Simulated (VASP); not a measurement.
# ScHg (R3m) in VASP: further runs

ScHg is run at these levels: PBEsol; tasks: single point.

All numbers are computed with VASP 6.6.1; they aren't measurements. Logs are shortened: lines on timing, memory, paths and dates and some standing lists are left out, and cuts for length are marked.

### 1 The cell of the first run

Symmetry: R3m, No. 160, trigonal system. Conventional cell: a = 4.921 Å, b = 4.921 Å, c = 6.028 Å, α = 90.00°, β = 90.00°, γ = 120.00°. Within 3.7 Å of Sc (site symmetry 3m) lie 8 Hg at 2.83 to 3.19 Å and 6 Sc at 3.48 Å. Hg (site symmetry 3m) has 8 Sc at 2.83 to 3.19 Å and 6 Hg at 3.48 Å within 3.7 Å.

### 2 Single point, PBEsol (shortest bond scaled by 0.94)

INCAR reads:

```
PREC     = Accurate       # precision mode
ENCUT    = 520            # plane-wave cutoff, eV
EDIFF    = 1E-7           # SCF threshold, eV
ISMEAR   = -1             # smearing method
SIGMA    = 0.05           # smearing width, eV
LREAL    = False          # projectors in reciprocal space
LASPH    = True           # aspherical terms in the spheres
NELM     = 100            # most SCF steps
ALGO     = Normal         # electronic algorithm
ISIF     = 2              # what is computed and relaxed
LWAVE    = False          # write WAVECAR
LCHARG   = False          # write CHGCAR
GGA      = PS             # functional
NBANDS   = 18             # bands
```

KPOINTS reads:

```
Automatic mesh
0
Gamma
  9 9 9
```

POSCAR reads:

```
ScHg
1.0
    3.4800000000      0.0000000000      0.0000000000
    0.0000000000      3.4800000000      0.0000000000
    0.0000000000      0.0000000000      3.4800000000
Sc Hg
1 1
Direct
    0.4850000000      0.4850000000      0.4850000000
    0.0150000000      0.0150000000      0.0150000000
```

Potentials or basis: VASP PAW PBE potentials, release 64 (Sc_sv, Hg).

The run is started by

```console
$ cat potpaw_PBE.64/Sc_sv/POTCAR potpaw_PBE.64/Hg/POTCAR > POTCAR
$ mpirun -np 1 vasp_std > vasp.out
```

OUTCAR:

```text
PREC = Accurate
   ENCUT = 520
   EDIFF = 1E-7
   ISMEAR = -1
   LREAL = False
   LASPH = True
   NELM = 100
   ISIF = 2
   GGA = PS

 ion  position               nearest neighbor table
   1  0.485  0.485  0.485-   2 2.83   2 2.96   2 2.96   2 2.96   2 3.08   2 3.08   2 3.08   2 3.19

   2  0.015  0.015  0.015-   1 2.83   1 2.96   1 2.96   1 2.96   1 3.08   1 3.08   1 3.08   1 3.19

  LATTYP: Found a simple cubic cell.
 ALAT       =     3.4800000000

  Lattice vectors:

 A1 = (   3.4800000000,   0.0000000000,   0.0000000000)
 A2 = (   0.0000000000,   3.4800000000,   0.0000000000)
 A3 = (   0.0000000000,   0.0000000000,   3.4800000000)

Analysis of symmetry for initial positions (statically):
=====================================================================
 Subroutine PRICEL returns:
 Original cell was already a primitive cell.

 Routine SETGRP: Setting up the symmetry group for a
 simple cubic supercell.

 Subroutine GETGRP returns: Found  6 space group operations
 (whereof  6 operations were pure point group operations)
 out of a pool of 48 trial point group operations.

The static configuration has the point symmetry C_3v.

Analysis of symmetry for dynamics (positions and initial velocities):
=====================================================================
 Subroutine PRICEL returns:
 Original cell was already a primitive cell.

 Routine SETGRP: Setting up the symmetry group for a
 simple cubic supercell.

 Subroutine GETGRP returns: Found  6 space group operations
 (whereof  6 operations were pure point group operations)
 out of a pool of 48 trial point group operations.

The dynamic configuration has the point symmetry C_3v.

 Subroutine INISYM returns: Found  6 space group operations
 (whereof  6 operations are pure point group operations),
 and found     1 'primitive' translations

----------------------------------------------------------------------------------------

                                     Primitive cell

  volume of cell :      42.1442

  direct lattice vectors                    reciprocal lattice vectors
     3.480000000  0.000000000  0.000000000     0.287356322  0.000000000  0.000000000
     0.000000000  3.480000000  0.000000000     0.000000000  0.287356322  0.000000000
     0.000000000  0.000000000  3.480000000     0.000000000  0.000000000  0.287356322

  length of vectors
     3.480000000  3.480000000  3.480000000     0.287356322  0.287356322  0.287356322

  position of ions in fractional coordinates (direct lattice)
     0.485000000  0.485000000  0.485000000
     0.015000000  0.015000000  0.015000000

  ion indices of the primitive-cell ions
   primitive index   ion index
                 1           1
                 2           2

----------------------------------------------------------------------------------------

 KPOINTS: Automatic mesh

Automatic generation of k-mesh.
 Grid dimensions read from file:
 generate k-points for:    9    9    9

 Generating k-lattice:

  Cartesian coordinates                     Fractional coordinates (reciprocal lattice)
     0.031928480  0.000000000  0.000000000     0.111111111  0.000000000  0.000000000
     0.000000000  0.031928480  0.000000000     0.000000000  0.111111111  0.000000000
     0.000000000  0.000000000  0.031928480     0.000000000  0.000000000  0.111111111

  Length of vectors
     0.031928480  0.031928480  0.031928480

  Shift w.r.t. Gamma in fractional coordinates (k-lattice)
     0.000000000  0.000000000  0.000000000

 Subroutine IBZKPT returns following result:
 ===========================================

 Found     85 irreducible k-points:

 Following reciprocal coordinates:
            Coordinates               Weight
  0.000000  0.000000  0.000000      1.000000
  0.111111  0.000000  0.000000      6.000000
  0.222222  0.000000  0.000000      6.000000
  0.333333  0.000000  0.000000      6.000000
  0.444444  0.000000  0.000000      6.000000
  0.111111  0.111111  0.000000      6.000000
[... 16 lines left out ...]
 -0.333333  0.444444  0.000000     12.000000
  0.444444  0.444444  0.000000      6.000000
 [... further k-points ...]
   k-points           NKPTS =     85   k-points in BZ     NKDIM =     85   number of bands    NBANDS=     18
   number of dos      NEDOS =    301   number of ions     NIONS =      2
   total plane-waves  NPLWV =  21952
   dimension x,y,z NGX =    28 NGY =   28 NGZ =   28
   dimension x,y,z NGXF=    56 NGYF=   56 NGZF=   56
   ions per type =               1   1
   NGX,Y,Z   is equivalent  to a cutoff of  13.38, 13.38, 13.38 a.u.
   NGXF,Y,Z  is equivalent  to a cutoff of  26.75, 26.75, 26.75 a.u.
 SYSTEM =  unknown system
   PREC   = accura    normal or accurate (medium, high low for compatibility)
   ISTART =      0    job   : 0-new  1-cont  2-samecut
   ICHARG =      2    charge: 1-file 2-atom 10-const
   ISPIN  =      1    spin polarized calculation?
   LNONCOLLINEAR =      F non collinear calculations
[... 22 lines left out ...]
   IMIX   =      4    mixing-type and parameters
     AMIX     =   0.40;   BMIX     =  1.00
     AMIX_MAG =   1.60;   BMIX_MAG =  1.00
  volume/ion in A,a.u.               =      21.07       142.20
  Fermi-wavevector in a.u.,A,eV,Ry     =   1.337842  2.528155 24.352000  1.789822
  Thomas-Fermi vector in A             =   2.466359
   LORBIT       =      0    0 simple, 1 ext, 2 COOP (PROOUT), +10 PAW based schemes
   GGA     = PS    functional components
   LHFCALC =     F    Hartree Fock is set to
   AEXX    =    0.0000 exact exchange contribution
   IVDW    =     0    specifies the selected vdW correction
   LEPSILON=     F    determine dielectric tensor
   LRPA    =     F    only Hartree local field effects (RPA)
 non-spin polarized calculation
  energy-cutoff  :      520.00
  volume of cell :       42.14
 maximum number of plane-waves:      1149
 NGX is ok and might be reduce to    28
   NGX = 13   NGY = 13   NGZ = 13

 number of electron      22.9999999 magnetization

 Free energy of the ion-electron system (eV)
  ---------------------------------------------------
  ext. energy  EPLUGINS =         0.00000000
  ---------------------------------------------------
  free energy    TOTEN  =        -8.21507480 eV

  energy without entropy =       -8.19686035  energy(sigma->0) =       -8.20596758

 E-fermi :   4.4343     XC(G=0): -11.1720

 val. band max:        4.4178569821   @ k =  -0.3333   0.2222   0.2222
 cond. band min:       4.4600758999   @ k =   0.4444   0.0000   0.0000
 fundamental gap:      0.0422189177
 Fermi energy:         4.4343332189

 k-point     1 :       0.0000    0.0000    0.0000
  band No.  band energies     occupation
      1     -45.4334      2.00000
      2     -24.1015      2.00000
      3     -24.0928      2.00000
      4     -24.0928      2.00000
      5      -4.2002      2.00000
      6      -3.5961      2.00000
[... 10 lines left out ...]
     17       9.4861      0.00000
     18       9.4861      0.00000

 k-point     2 :       0.1111    0.0000    0.0000
  band No.  band energies     occupation
      1     -45.4322      2.00000
      2     -24.1120      2.00000
      3     -24.0965      2.00000
      4     -24.0918      2.00000
      5      -4.0265      2.00000
      6      -3.5755      2.00000
[... 10 lines left out ...]
     17      10.0060      0.00000
     18      10.0072      0.00000

 k-point     3 :       0.2222    0.0000    0.0000
  band No.  band energies     occupation
      1     -45.4293      2.00000
      2     -24.1491      2.00000
      3     -24.0949      2.00000
      4     -24.0893      2.00000
      5      -3.6636      2.00000
      6      -3.5224      2.00000
[... 10 lines left out ...]
     17      11.1823      0.00000
     18      11.2217      0.00000

 k-point     4 :       0.3333    0.0000    0.0000
  band No.  band energies     occupation
      1     -45.4260      2.00000
      2     -24.1919      2.00000
      3     -24.0923      2.00000
      4     -24.0864      2.00000
      5      -3.4598      2.00000
      6      -3.4371      2.00000
[... 375 lines left out ...]
      4     -24.0782      2.00000
      5      -3.4979      2.00000
      6      -3.4119      2.00000
[... 10 lines left out ...]
     17       9.1985      0.00000
     18      11.1536      0.00000

 k-point    23 :      -0.3333    0.4444    0.0000
  band No.  band energies     occupation
      1     -45.4172      2.00000
      2     -24.2038      2.00000
      3     -24.1738      2.00000
      4     -24.0782      2.00000
      5      -3.4960      2.00000
      6      -3.4160      2.00000
[... 10 lines left out ...]
     17       9.1803      0.00000
     18      11.1705      0.00000

 k-point    24 :       0.4444    0.4444    0.0000
  band No.  band energies     occupation
      1     -45.4153      2.00000
      2     -24.2025      2.00000
      3     -24.1956      2.00000
      4     -24.0755      2.00000
      5      -3.6141      2.00000
      6      -3.4257      2.00000
[... 10 lines left out ...]
     17       8.7634      0.00000
     18      10.3069      0.00000

 [... further k-points ...]

------------------------ aborting loop because EDIFF is reached ----------------------------------------

  FORCE on cell =-STRESS in cart. coord.  units (eV):
  Direction    XX          YY          ZZ          XY          YZ          ZX
  --------------------------------------------------------------------------------------
  -------------------------------------------------------------------------------------
  Total        0.0100114      0.0100114      0.0100114      0.1286000      0.1286000      0.1286000
  in kB        0.3805982      0.3805982      0.3805982      4.8889303      4.8889303      4.8889303
  external PRESSURE =       0.3805982 kB  Pullay stress =       0.0000000 kB

 VOLUME and BASIS-vectors are now :
 -----------------------------------------------------------------------------
  energy-cutoff  :      520.00
  volume of cell :       42.14
      direct lattice vectors                 reciprocal lattice vectors
     3.480000000  0.000000000  0.000000000     0.287356322  0.000000000  0.000000000
     0.000000000  3.480000000  0.000000000     0.000000000  0.287356322  0.000000000
     0.000000000  0.000000000  3.480000000     0.000000000  0.000000000  0.287356322

 POSITION                                       TOTAL-FORCE (eV/Angst)
 -----------------------------------------------------------------------------------
      1.68780      1.68780      1.68780         0.297075      0.297075      0.297075
      0.05220      0.05220      0.05220        -0.297075     -0.297075     -0.297075
 -----------------------------------------------------------------------------------
    total drift:                               -0.000148     -0.000148     -0.000148

  FREE ENERGIE OF THE ION-ELECTRON SYSTEM (eV)
  ---------------------------------------------------
  free  energy   TOTEN  =        -8.2150748047 eV

  energy  without entropy=       -8.1968603521  energy(sigma->0) =       -8.20596758
```

Run time: 60 s. Hardware: 1 thread of Intel Xeon Platinum 8488C (Sapphire Rapids), shared host; peak memory 0.2 GiB.

What came out:

| Property | Result |
| --- | --- |
| Free energy | -8.2151 eV |
| Pressure | 0.0 GPa |
| Largest force | 0.515 eV/Å |
| Band gap on the k mesh | zero (an odd number of electrons rules out a gap without spin polarisation) |

Forces on the atoms (eV/Å):
```
Sc   0.297  0.297  0.297
Hg  -0.297 -0.297 -0.297
```

Caveat: the cell differs from its parent crystal (shortest bond scaled by 0.94); the PAW data sets were made with another functional, which shifts forces and pressure a little; spin-orbit coupling is left out, which moves the levels of the heavy elements.

### 3 Single point, PBEsol (shortest bond scaled by 0.94)

INCAR reads:

```
SYSTEM = ScHg
PREC = Accurate
ENCUT = 520
EDIFF = 1E-6
ISMEAR = -1
SIGMA = 0.05
LREAL = .FALSE.
LASPH = .TRUE.
NELM = 100
ALGO = Normal
ISIF = 2
LWAVE = .FALSE.
LCHARG = .FALSE.
GGA = PS
NBANDS = 18
```

KPOINTS reads:

```
Automatic mesh
0
G
  9 9 9
  0 0 0
```

POSCAR is that of step 2.

Potentials or basis: VASP PAW PBE potentials, release 64 (Sc_sv, Hg).

The run is started by

```console
$ cat potpaw_PBE.64/Sc_sv/POTCAR potpaw_PBE.64/Hg/POTCAR > POTCAR
$ mpirun -np 1 vasp_std > vasp.out
```

Run time: 44 s. Hardware: 1 thread of Intel Xeon Platinum 8488C (Sapphire Rapids), shared host; peak memory 0.21 GiB.

The run converged. Its results:

```
Free energy            : -8.2151 eV
Pressure               : 0.0 GPa
Largest force          : 0.514 eV/Å
Band gap on the k mesh : zero (an odd number of electrons rules out a gap without spin polarisation)
```

Forces in eV/Å, atoms in the order of the input:
```
Sc   0.297  0.297  0.297
Hg  -0.297 -0.297 -0.297
```

Stress tensor (GPa, compression positive):
```
0.00 0.49 0.49
0.49 0.00 0.49
0.49 0.49 0.00
```

Levels at points of the mesh, in eV from the Fermi level:
| k point | band 9 | band 10 | band 11 | band 12 | band 13 | band 14 | band 15 | band 16 |
| --- | --- | --- | --- | --- | --- | --- | --- | --- |
| (0.00, 0.00, 0.00) | -7.17 | -7.17 | 0.28 | 0.28 | 2.45 | 2.45 | 2.47 | 5.00 |

Caveat: the cell differs from its parent crystal (shortest bond scaled by 0.94); the PAW data sets were made with another functional, which shifts forces and pressure a little; spin-orbit coupling is left out, which moves the levels of the heavy elements.

### 4 Single point, PBEsol (shortest bond scaled by 0.82)

INCAR reads:

```
ALGO = Normal ; EDIFF = 1E-6
ENCUT = 520 ; GGA = PS
ISIF = 2 ; ISMEAR = -1
LASPH = T ; LCHARG = T
LELF = T ; LREAL = F
LVHAR = T ; LWAVE = F
NBANDS = 18 ; NELM = 60
PREC = Accurate ; SIGMA = 0.05
```

KPOINTS reads:

```
k-points
0
Gamma
  9 9 9
```

POSCAR reads:

```
ScHg
1.0
    3.4800000000      0.0000000000      0.0000000000
    0.0000000000      3.4800000000      0.0000000000
    0.0000000000      0.0000000000      3.4800000000
Sc Hg
1 1
Direct
    0.4550000000      0.4550000000      0.4550000000
    0.0450000000      0.0450000000      0.0450000000
```

The run is started by

```console
$ cat potpaw_PBE.64/Sc_sv/POTCAR potpaw_PBE.64/Hg/POTCAR > POTCAR
$ mpirun -np 1 vasp_std > vasp.out
```

Run time: 51 s. Hardware: 1 thread of Intel Xeon Platinum 8488C (Sapphire Rapids), shared host; peak memory 0.2 GiB.

It converged, with:

```
Free energy            : -7.7040 eV
Pressure               : 7.0 GPa
Largest force          : 2.755 eV/Å
Band gap on the k mesh : zero (an odd number of electrons rules out a gap without spin polarisation)
```

Forces on the atoms (eV/Å):
```
Sc   1.591  1.591  1.591
Hg  -1.591 -1.591 -1.591
```

Stress tensor (GPa, compression positive):
```
7.00 6.04 6.04
6.04 7.00 6.04
6.04 6.04 7.00
```

Levels at points of the mesh, in eV from the Fermi level:
```tsv
k point	band 9	band 10	band 11	band 12	band 13	band 14	band 15	band 16
(0.00, 0.00, 0.00)	-7.31	-7.31	0.07	0.07	2.45	2.45	2.60	5.50
```

Caveat: the cell differs from its parent crystal (shortest bond scaled by 0.82); the cell stands under pressure; the PAW data sets were made with another functional, which shifts forces and pressure a little; spin-orbit coupling is left out, which moves the levels of the heavy elements.

### 5 Single point, PBEsol (shortest bond scaled by 0.64)

INCAR reads:

```
SYSTEM = ScHg
PREC = Accurate
ENCUT = 520
EDIFF = 1E-6
ISMEAR = -1
SIGMA = 0.05
LREAL = .False.
LASPH = .True.
NELM = 60
ALGO = Normal
ISIF = 2
LWAVE = .False.
LCHARG = .False.
GGA = PS
NBANDS = 18
```

KPOINTS reads:

```
Automatic mesh
0
Gamma
  9 9 9
  0 0 0
```

POSCAR reads:

```
ScHg
1.0
    3.4800000000      0.0000000000      0.0000000000
    0.0000000000      3.4800000000      0.0000000000
    0.0000000000      0.0000000000      3.4800000000
Sc Hg
1 1
Direct
    0.4100000000      0.4100000000      0.4100000000
    0.0900000000      0.0900000000      0.0900000000
```

The run is started by

```console
$ cat potpaw_PBE.64/Sc_sv/POTCAR potpaw_PBE.64/Hg/POTCAR > POTCAR
$ mpirun -np 1 vasp_std > vasp.out
```

It took 46 s on 1 thread of Intel Xeon Platinum 8488C (Sapphire Rapids), shared host; peak memory 0.2 GiB.

The run converged. Its results:

```
Free energy            : -2.8990 eV
Pressure               : 49.1 GPa
Largest force          : 20.060 eV/Å
Band gap on the k mesh : zero (an odd number of electrons rules out a gap without spin polarisation)
```

Forces in eV/Å, atoms in the order of the input:
```
Sc   11.581  11.581  11.581
Hg  -11.581 -11.581 -11.581
```

Stress tensor (GPa, compression positive):
```
49.06 45.96 45.96
45.96 49.06 45.96
45.96 45.96 49.06
```

Levels at points of the mesh, in eV from the Fermi level:
```tsv
k point	band 8	band 9	band 10	band 11	band 12	band 13	band 14	band 15	band 16	band 17
(0.00, 0.00, 0.00)	-8.21	-8.21	-7.95	-0.18	-0.18	2.90	2.90	3.35	6.99	7.98
```

Caveat: the cell differs from its parent crystal (shortest bond scaled by 0.64); atoms lie so close that the PAW spheres overlap strongly, which falsifies energies and pressures; the cell stands under pressure; the PAW data sets were made with another functional, which shifts forces and pressure a little; spin-orbit coupling is left out, which moves the levels of the heavy elements.

### 6 Single point, PBEsol (shortest bond scaled by 0.64)

INCAR reads:

```
  PREC = Accurate
  ENCUT = 520
  EDIFF = 1E-6
  ISMEAR = -1
  SIGMA = 0.05
  LREAL = F
  LASPH = T
  NELM = 100
  ALGO = Normal
  ISIF = 2
  LWAVE = F
  LCHARG = T
  GGA = PS
  LELF = T
  LVHAR = T
  NBANDS = 18
```

KPOINTS reads:

```
regular mesh
0
Gamma
  9 9 9
```

POSCAR is that of step 5.

Potentials or basis: VASP PAW PBE potentials, release 64 (Sc_sv, Hg).

The run is started by

```console
$ cat potpaw_PBE.64/Sc_sv/POTCAR potpaw_PBE.64/Hg/POTCAR > POTCAR
$ mpirun -np 1 vasp_std > vasp.out
```

It took 44 s on 1 thread of Intel Xeon Platinum 8488C (Sapphire Rapids), shared host; peak memory 0.2 GiB.

Results (log left out):

| Property | Result |
| --- | --- |
| Free energy | -2.8990 eV |
| Pressure | 49.1 GPa |
| Largest force | 20.060 eV/Å |
| Band gap on the k mesh | zero (an odd number of electrons rules out a gap without spin polarisation) |

Forces on the atoms (eV/Å):
```
Sc   11.581  11.581  11.581
Hg  -11.581 -11.581 -11.581
```

Stress tensor (GPa, compression positive):
```
49.06 45.96 45.96
45.96 49.06 45.96
45.96 45.96 49.06
```

Levels at points of the mesh, in eV from the Fermi level:
```tsv
k point	band 8	band 9	band 10	band 11	band 12	band 13	band 14	band 15	band 16	band 17
(0.00, 0.00, 0.00)	-8.21	-8.21	-7.95	-0.18	-0.18	2.90	2.90	3.35	6.99	7.98
```

Caveat: the cell differs from its parent crystal (shortest bond scaled by 0.64); atoms lie so close that the PAW spheres overlap strongly, which falsifies energies and pressures; the cell stands under pressure; the PAW data sets were made with another functional, which shifts forces and pressure a little; spin-orbit coupling is left out, which moves the levels of the heavy elements.

### 7 Summary

```tsv
cell	gap on the mesh (eV)	pressure (GPa)	largest force (eV/Å)
as given, shortest bond scaled by 0.94	none	0.0	0.51
as given, shortest bond scaled by 0.82	none	7.0	2.75
as given, shortest bond scaled by 0.64	none	49.1	20.06
```

Alike in all rows: task single point; level PBEsol; potentials or basis VASP PAW PBE potentials, release 64 (Sc_sv, Hg); no spin polarisation; k mesh 9 × 9 × 9; cutoff (eV) 520; smearing fermi-dirac 0.05 eV.

Caveats: the PAW data sets were made with another functional, which shifts forces and pressure a little; spin-orbit coupling is left out, which moves the levels of the heavy elements; the cell stands under pressure (at least some runs); atoms lie so close that the PAW spheres overlap strongly, which falsifies energies and pressures (at least some runs).

Absolute energies hang on the potentials; compare differences alone.
